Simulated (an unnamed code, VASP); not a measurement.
# SnPHO3: VASP beside the unnamed code

Aim: how closely do two programs agree when they are given the same cell, functional and k mesh? The cell is taken from a series of runs on this material, whose earlier steps may have relaxed, scaled, displaced or heated it; both programs get it as it stands.

Method: plane waves, with VASP 6.6.1 beside it; PBE0, in the unnamed code.

### Step 1. Set-up

The structure is monoclinic, space group Cc (No. 9). The conventional cell has a = 7.076 Å, b = 12.347 Å, c = 4.682 Å, α = 90.00°, β = 120.93°, γ = 90.00°. Nearest to Sn lie 3 O at 2.17 to 2.24 Å. Nearest to H lie 1 P at 1.41 Å. Nearest to P lie 1 H at 1.41 Å and 3 O at 1.54 to 1.55 Å. Nearest to O lie 1 P at 1.54 Å and 1 Sn at 2.24 Å. Nearest to O lie 1 P at 1.54 Å and 1 Sn at 2.17 Å. Nearest to O lie 1 P at 1.55 Å and 1 Sn at 2.19 Å. Farther neighbours and most contacts between anions are not listed.

As a file:

```cif
data_structure
_symmetry_space_group_name_H-M 'Cc'
_symmetry_Int_Tables_number 9
_cell_length_a 7.0757
_cell_length_b 12.3468
_cell_length_c 4.6819
_cell_angle_alpha 90.000
_cell_angle_beta 120.930
_cell_angle_gamma 90.000
_cell_volume 350.86
loop_
_atom_site_label
_atom_site_type_symbol
_atom_site_symmetry_multiplicity
_atom_site_Wyckoff_symbol
_atom_site_fract_x
_atom_site_fract_y
_atom_site_fract_z
_atom_site_occupancy
Sn1 Sn 4 a 0.10387 0.86149 0.05869 1
H1 H 4 a 0.64275 0.94471 0.10307 1
P1 P 4 a 0.49784 0.86354 0.89107 1
O1 O 4 a 0.31514 0.92218 0.58094 1
O2 O 4 a 0.64560 0.78876 0.82601 1
O3 O 4 a 0.40443 0.80330 0.08335 1
```

### Step 2. The unnamed code: G0W0 gap, PBE0

The unnamed code runs on its PAW soft_1 files.

Quasiparticle shifts depend on high empty states and on the cores, so they are the hardest test of two PAW sets.

Contents of input.yaml:

```yaml
crystal:
  lattice:
    - [3.53785, -6.1734, 0.0]
    - [3.53785, 6.1734, 0.0]
    - [-2.4064519505, 0.0, 4.0161146174]
  atoms:
    - { symbol: Sn, position: [0.0346348397, 0.7576168482, 0.9413116492] }
    - { symbol: Sn, position: [0.7576168482, 0.0346348397, 0.4413116492] }
    - { symbol: H, position: [0.4125363365, 0.3019608886, 0.896928282] }
    - { symbol: H, position: [0.3019608886, 0.4125363365, 0.396928282] }
    - { symbol: P, position: [0.6386177545, 0.3656956079, 0.108934328] }
    - { symbol: P, position: [0.3656956079, 0.6386177545, 0.608934328] }
    - { symbol: O, position: [0.762687513, 0.6070401173, 0.4190579079] }
    - { symbol: O, position: [0.6070401173, 0.762687513, 0.9190579079] }
    - { symbol: O, position: [0.5656347291, 0.1431609431, 0.173991049] }
    - { symbol: O, position: [0.1431609431, 0.5656347291, 0.673991049] }
    - { symbol: O, position: [0.7922713772, 0.3988630448, 0.916646784] }
    - { symbol: O, position: [0.3988630448, 0.7922713772, 0.416646784] }
kpoints:
  mp_grid: { grid: [2, 2, 4] }
hamiltonian:
  xc: pbe0
  pseudopotentials: { kind: paw, paw: { folder: soft_1 } }
scf:
  occupations: { method: fixed }
gw:
  n_empty_bands: 398
  ecut_chi: 100
  qp_bands: [v4, c4]
  qp_kpoints: band_edges
  screening: { model: contour_deformation }
```

On the command line:

```bash
dft run input.yaml --threads 2 --pin off --max-ram 92160MiB --backend cuda --events-out ev --progress --plain --runs-dir out --devices 1 --max-vram 13GiB
```

Numbers of over 12 decimals in the logs are rounded to 6 here.

What it wrote:

```text
GPUs: using 1 of 1 available (devices: 1).
Engine: dft, x86_64-unknown-linux-gnu
Pseudopotentials: kind: paw
Pseudopotential: Sn, paw, valence charge 14, recommended cutoff 420 eV (normal), soft_1/Sn.paw
Pseudopotential: H, paw, valence charge 1, recommended cutoff 420 eV (normal), soft_1/H.paw
Pseudopotential: P, paw, valence charge 5, recommended cutoff 420 eV (normal), soft_1/P.paw
Pseudopotential: O, paw, valence charge 6, recommended cutoff 420 eV (normal), soft_1/O.paw
Functional definition: PBE0
  parameter a = 0.25
  parameter kappa = 0.804
  parameter beta = 0.066725
  exchange = (1 - a)*pbe_x(kappa = kappa, mu = beta*pi^2/3) + a*exact_x
  correlation = pbe_c(beta = beta)
davidson cushion auto → on  (no smearing: the cushion is to keep the highest requested band from converging to the state above it; pin scf.eigensolver.cushion to override)
device memory: the entry about to start is reckoned to put 2.1 GiB on a device that reports 52.6 GiB free (of which the cap on the GPU budget leaves the run 13.0 GiB)
GPU FFT provider: cuFFT
GPU libraries: cuBLAS 13.8.2, cuFFT 12.4.0, cuSOLVER 12.3.4
Crystal: 12 atoms, lattice volume = 175.428 Å³
Basis set: ecut = 420 eV, 3423 PW (Γ)
Bands: 50, of which v1, the nominal top of the filled ones, is band 38 counted from 1 (37 counted from 0)
Symmetry: 2 space group operations
Space group: Cc (ITA 9), of the structure as read, at distance tolerance 5.6e-5 Å
k-points: 9 of 16 (time reversal used)
Non-local potential: Sn, projectors of the file, l = 0: 2, l = 1: 2, l = 2: 2, l = 3: 1
Non-local potential: H, projectors of the file, l = 0: 2, l = 1: 1
Non-local potential: P, projectors of the file, l = 0: 2, l = 1: 2, l = 2: 1
Non-local potential: O, projectors of the file, l = 0: 2, l = 1: 2, l = 2: 1
PAW form: soft (Blöchl's): semilocal exchange-correlation on the pseudo side does not see the compensation charge
PAW frozen core: Sn, regenerated for the run's functional, and the local potential with it (the file was generated under x = pbe(κ = 0.804, μ = 0.219515), c = pbe(β = 0.066725))
PAW frozen core: P, regenerated for the run's functional, and the local potential with it (the file was generated under x = pbe(κ = 0.804, μ = 0.219515), c = pbe(β = 0.066725))
PAW frozen core: O, regenerated for the run's functional, and the local potential with it (the file was generated under x = pbe(κ = 0.804, μ = 0.219515), c = pbe(β = 0.066725))
PAW one-centre angular grid: Sn, 590 points (default); XC on 64 Gauss nodes
PAW one-centre angular grid: H, 110 points (default); XC on 64 Gauss nodes
PAW one-centre angular grid: P, 110 points (default); XC on 64 Gauss nodes
PAW one-centre angular grid: O, 110 points (default); XC on 64 Gauss nodes
Initial density: superposition of atomic densities (chi_scale 0.1, normalization cell, long waves kept (reshape's long-wave potential 0.29 eV rms))
Initial wavefunctions: pseudopotential atomic-orbital guess
GPU buffer pool allocated for 73728 grid points (all kernels)
GPU transforms: local potential and band sums: pruned to the plane-wave sphere, on 48×48×32
Functional: x = pbe(κ = 0.804, μ = 0.219515), c = pbe(β = 0.066725), warm-up for x = 0.75 pbe(κ = 0.804, μ = 0.219515) + 0.25 exact, c = pbe(β = 0.066725)
SCF iter   1: F=—  HF=-17002.154692 eV  |F-HF|=—  |Δ(HF+E_count)|=         —  Δρ=7.82e-2  dr2=9.57e0  ethr=1.00e-1  ⟨swp⟩=5.6  Hψ=1524  notcnv=0
preconditioner: auto → none  [insulator: Δε(μ)=3.882 eV  Ē_g=17.927 eV  n_scr=42 (ndim 8)  ℏωp=24.4 eV  f_vac=0.044]
SCF iter   2: F=—  HF=-16999.818181 eV  |F-HF|=—  |Δ(HF+E_count)|=    2.34e0  Δρ=3.69e-2  dr2=1.38e0  ethr=1.26e-2  ⟨swp⟩=3.3  Hψ=1302  notcnv=0
SCF iter   3: F=—  HF=-16999.647837 eV  |F-HF|=—  |Δ(HF+E_count)|=   1.70e-1  Δρ=1.74e-2  dr2=4.46e-1  ethr=1.82e-3  ⟨swp⟩=3.1  Hψ=1279  notcnv=0
SCF iter   4: F=—  HF=-16999.585878 eV  |F-HF|=—  |Δ(HF+E_count)|=   6.20e-2  Δρ=6.76e-3  dr2=5.36e-2  ethr=5.87e-4  ⟨swp⟩=3.0  Hψ=1147  notcnv=0
SCF iter   5: F=—  HF=-16999.583688 eV  |F-HF|=—  |Δ(HF+E_count)|=   2.19e-3  Δρ=2.99e-3  dr2=1.33e-2  ethr=7.05e-5  ⟨swp⟩=3.0  Hψ=1221  notcnv=0
iter 6 solved again at ethr=6.79e-7 eV; its pass at ethr=1.75e-5 eV (dr2=5.16e-4 eV) is discarded
SCF iter   6: F=-16999.581696 eV  HF=-16999.581692 eV  |F-HF|=3.90e-6  |Δ(HF+E_count)|=   2.00e-3  Δρ=7.48e-4  dr2=5.75e-4  ethr=6.79e-7  ⟨swp⟩=3.9  Hψ=2301  notcnv=0
SCF 1 stopped early in 6 iterations: F = -16999.581696 eV  dr2 = 5.75e-4
  greatest PAW one-centre occupation: 0.993 electrons in one spin orbital (limit 2), on the Sn atom at site 0 (counted from 0), in its partial waves of l = 2
device memory: the entry about to start is reckoned to put 2.7 GiB on a device that reports 45.9 GiB free (of which the cap on the GPU budget leaves the run 13.0 GiB)
GPU FFT provider: cuFFT
GPU libraries: cuBLAS 13.8.2, cuFFT 12.4.0, cuSOLVER 12.3.4
[...]
E_hartree    = 2609.198310
  E_xc         = -654.882082
  E_vxc        = -663.308514  (∫ρ·V_xc dr)
  E_exx        = -242.838168  (= α·E_x^exact, valence–valence)
  E_paw        = -10791.093238  (= ΣΔE_a)
  E_vpaw       = -807.407898  (= ΣTr[D̂ρ^β])
  E_aug_tail   = 0.003067  (compensation charges beyond the density's cutoff)
  E_ewald      = -4028.393175
  E_core_change = 0.250184  (= ΣΔE_core)
  E_smearing   = -0.000000  (= −TS)
  E_closure    = -0.000000  (closes the sum)
  Σ components = -17007.053601   (vs F -17007.053601, Δ=0.00e0)
--- Band table (eV; the first three rows and the last of 9) ---
  k-point 0: bands = [... 34 lower, 1.2311, 1.2343, 2.4694, 3.5410, 9.0508, 10.3790, 10.4440, 10.6774, ... 3 higher]
  k-point 1: bands = [... 34 lower, 1.1591, 1.5306, 2.3176, 3.2110, 9.0495, 9.6895, 10.4465, 11.0708, ... 3 higher]
  k-point 2: bands = [... 34 lower, 1.5674, 1.5674, 2.5817, 2.5817, 8.8115, 8.8115, 10.9030, 10.9030, ... 3 higher]
  k-point 8: bands = [... 34 lower, 1.5678, 1.5678, 2.6493, 2.6493, 8.8675, 8.8675, 10.3739, 10.3739, ... 3 higher]
  guard bands above this table: 5 of the run's 50 bands. The solve was not asked for them (output.publish_guard_bands: true or output.eigenvalues: true publishes all)
--- G₀W₀: contour deformation, 5 samples at zero and on the imaginary axis and 1 off it, 16 q-points, 398 empty bands' worth ---
  eigenvalues of the whole cell's RPA ε∞ on this k-mesh (on a slab, of 1 + 4πα/V) = 2.6957, 2.7616, 2.8040; static W/v taken at q = 0 is 0.362561
  gw.qp_kpoints: band_edges: 8 of 9 stored k-points solved, in 1 pass; an edge of the gap read off the rows below is read off those points alone
    valence top: of the k-points left out ik 7 came nearest to being solved in a further pass, in band 38 (counted from 1, as in the quasiparticle table): it holds the edge there only if its correction is more favourable than any solved in that band by at least 0.795 eV; those differ by 0.148 eV
    conduction bottom: of the k-points left out ik 7 came nearest to being solved in a further pass, in band 39 (counted from 1, as in the quasiparticle table): it holds the edge there only if its correction is more favourable than any solved in that band by at least 0.527 eV; those differ by 0.125 eV
    ik  band        ε_KS         Σx   Σc(E_QP)       V_xc       Z   E_QP_lin       E_QP  E_QP is
     0    35      1.2311   -24.2217     3.5719   -20.5109  0.8083     1.0920     1.0922  root
     0    36      1.2343   -25.6623     4.0913   -21.5880  0.7981     1.2513     1.2513  root
     0    37      2.4694   -20.8299     2.2135   -18.2784  0.8265     2.1305     2.1314  root
     0    38      3.5410   -19.9612     1.5364   -18.0981  0.8345     3.2136     3.2143  root
     0    39      9.0508    -7.2608    -3.2326   -10.8605  0.8572     9.4188     9.4179  root
     0    40     10.3790    -8.8395    -3.3002   -12.6669  0.8456    10.9083    10.9063  root
     0    41     10.4440    -6.5952    -3.4303   -10.4043  0.8524    10.8239    10.8228  root
     0    42     10.6774    -8.0617    -3.3981   -11.9521  0.8462    11.1715    11.1697  root
     1    35      1.1591   -24.6148     3.7182   -20.7952  0.8048     1.0575     1.0576  root
     1    36      1.5306   -25.7966     4.0225   -21.8131  0.7999     1.5696     1.5697  root
     1    37      2.3176   -20.1638     2.0686   -17.7266  0.8275     1.9481     1.9491  root
     1    38      3.2110   -19.8754     1.6236   -17.9067  0.8332     2.8651     2.8659  root
     1    39      9.0495    -7.5558    -3.2308   -11.1660  0.8552     9.4298     9.4288  root
     1    40      9.6895    -7.0466    -3.1466   -10.5445  0.8512    10.0417    10.0408  root
     1    41     10.4465    -8.0164    -3.3903   -11.8974  0.8490    10.9389    10.9372  root
     1    42     11.0708    -8.2647    -3.3919   -12.1817  0.8479    11.5980    11.5959  root
     2    35      1.5674   -25.7958     3.9649   -21.8639  0.8007     1.6003     1.6003  root
     2    36      1.5674   -25.7958     3.9649   -21.8639  0.8007     1.6003     1.6003  root
     2    37      2.5817   -19.7097     1.7834   -17.5475  0.8305     2.2019     2.2029  root
     2    38      2.5817   -19.7097     1.7834   -17.5475  0.8305     2.2019     2.2029  root
     2    39      8.8115    -7.1118    -3.0562   -10.4891  0.8562     9.1332     9.1325  root
     2    40      8.8115    -7.1118    -3.0562   -10.4891  0.8562     9.1332     9.1325  root
     2    41     10.9030    -8.0316    -3.3829   -11.9163  0.8483    11.4066    11.4047  root
     2    42     10.9030    -8.0316    -3.3829   -11.9163  0.8483    11.4066    11.4047  root
[...]
8    35      1.5678   -25.5390     3.9274   -21.6137  0.8019     1.5699     1.5699  root
     8    36      1.5678   -25.5390     3.9274   -21.6137  0.8019     1.5699     1.5699  root
     8    37      2.6493   -19.6964     1.7315   -17.5816  0.8312     2.2650     2.2660  root
     8    38      2.6493   -19.6964     1.7315   -17.5816  0.8312     2.2650     2.2660  root
     8    39      8.8675    -7.0060    -3.0488   -10.3660  0.8571     9.1794     9.1787  root
     8    40      8.8675    -7.0060    -3.0488   -10.3660  0.8571     9.1794     9.1787  root
     8    41     10.3739    -7.8440    -3.3617   -11.6753  0.8501    10.8452    10.8436  root
     8    42     10.3739    -7.8440    -3.3617   -11.6753  0.8501    10.8452    10.8436  root
```

It took 98 s on 1 × NVIDIA H100 80GB HBM3 (shared by up to 6 runs) with 2 threads of AMD EPYC 7R13 (Zen 3), shared host; peak memory 1.8 GiB.

[end of part 1 of 2]

[Lines on the potential files, build, host, timing and source positions are cut from VASP's logs without a mark.]

[Logs are printed without paths, hosts, clocks, repeated set-up lines and the standing remarks that a program may print on its own settings, such as how far it seeks lower states.]

[Hosts, paths, dates, database ids (printed as entryN), source tags and the programs' standing remarks are cut or masked in the printed files.]

[VASP runs that did not converge can be left out without a line of their own.]
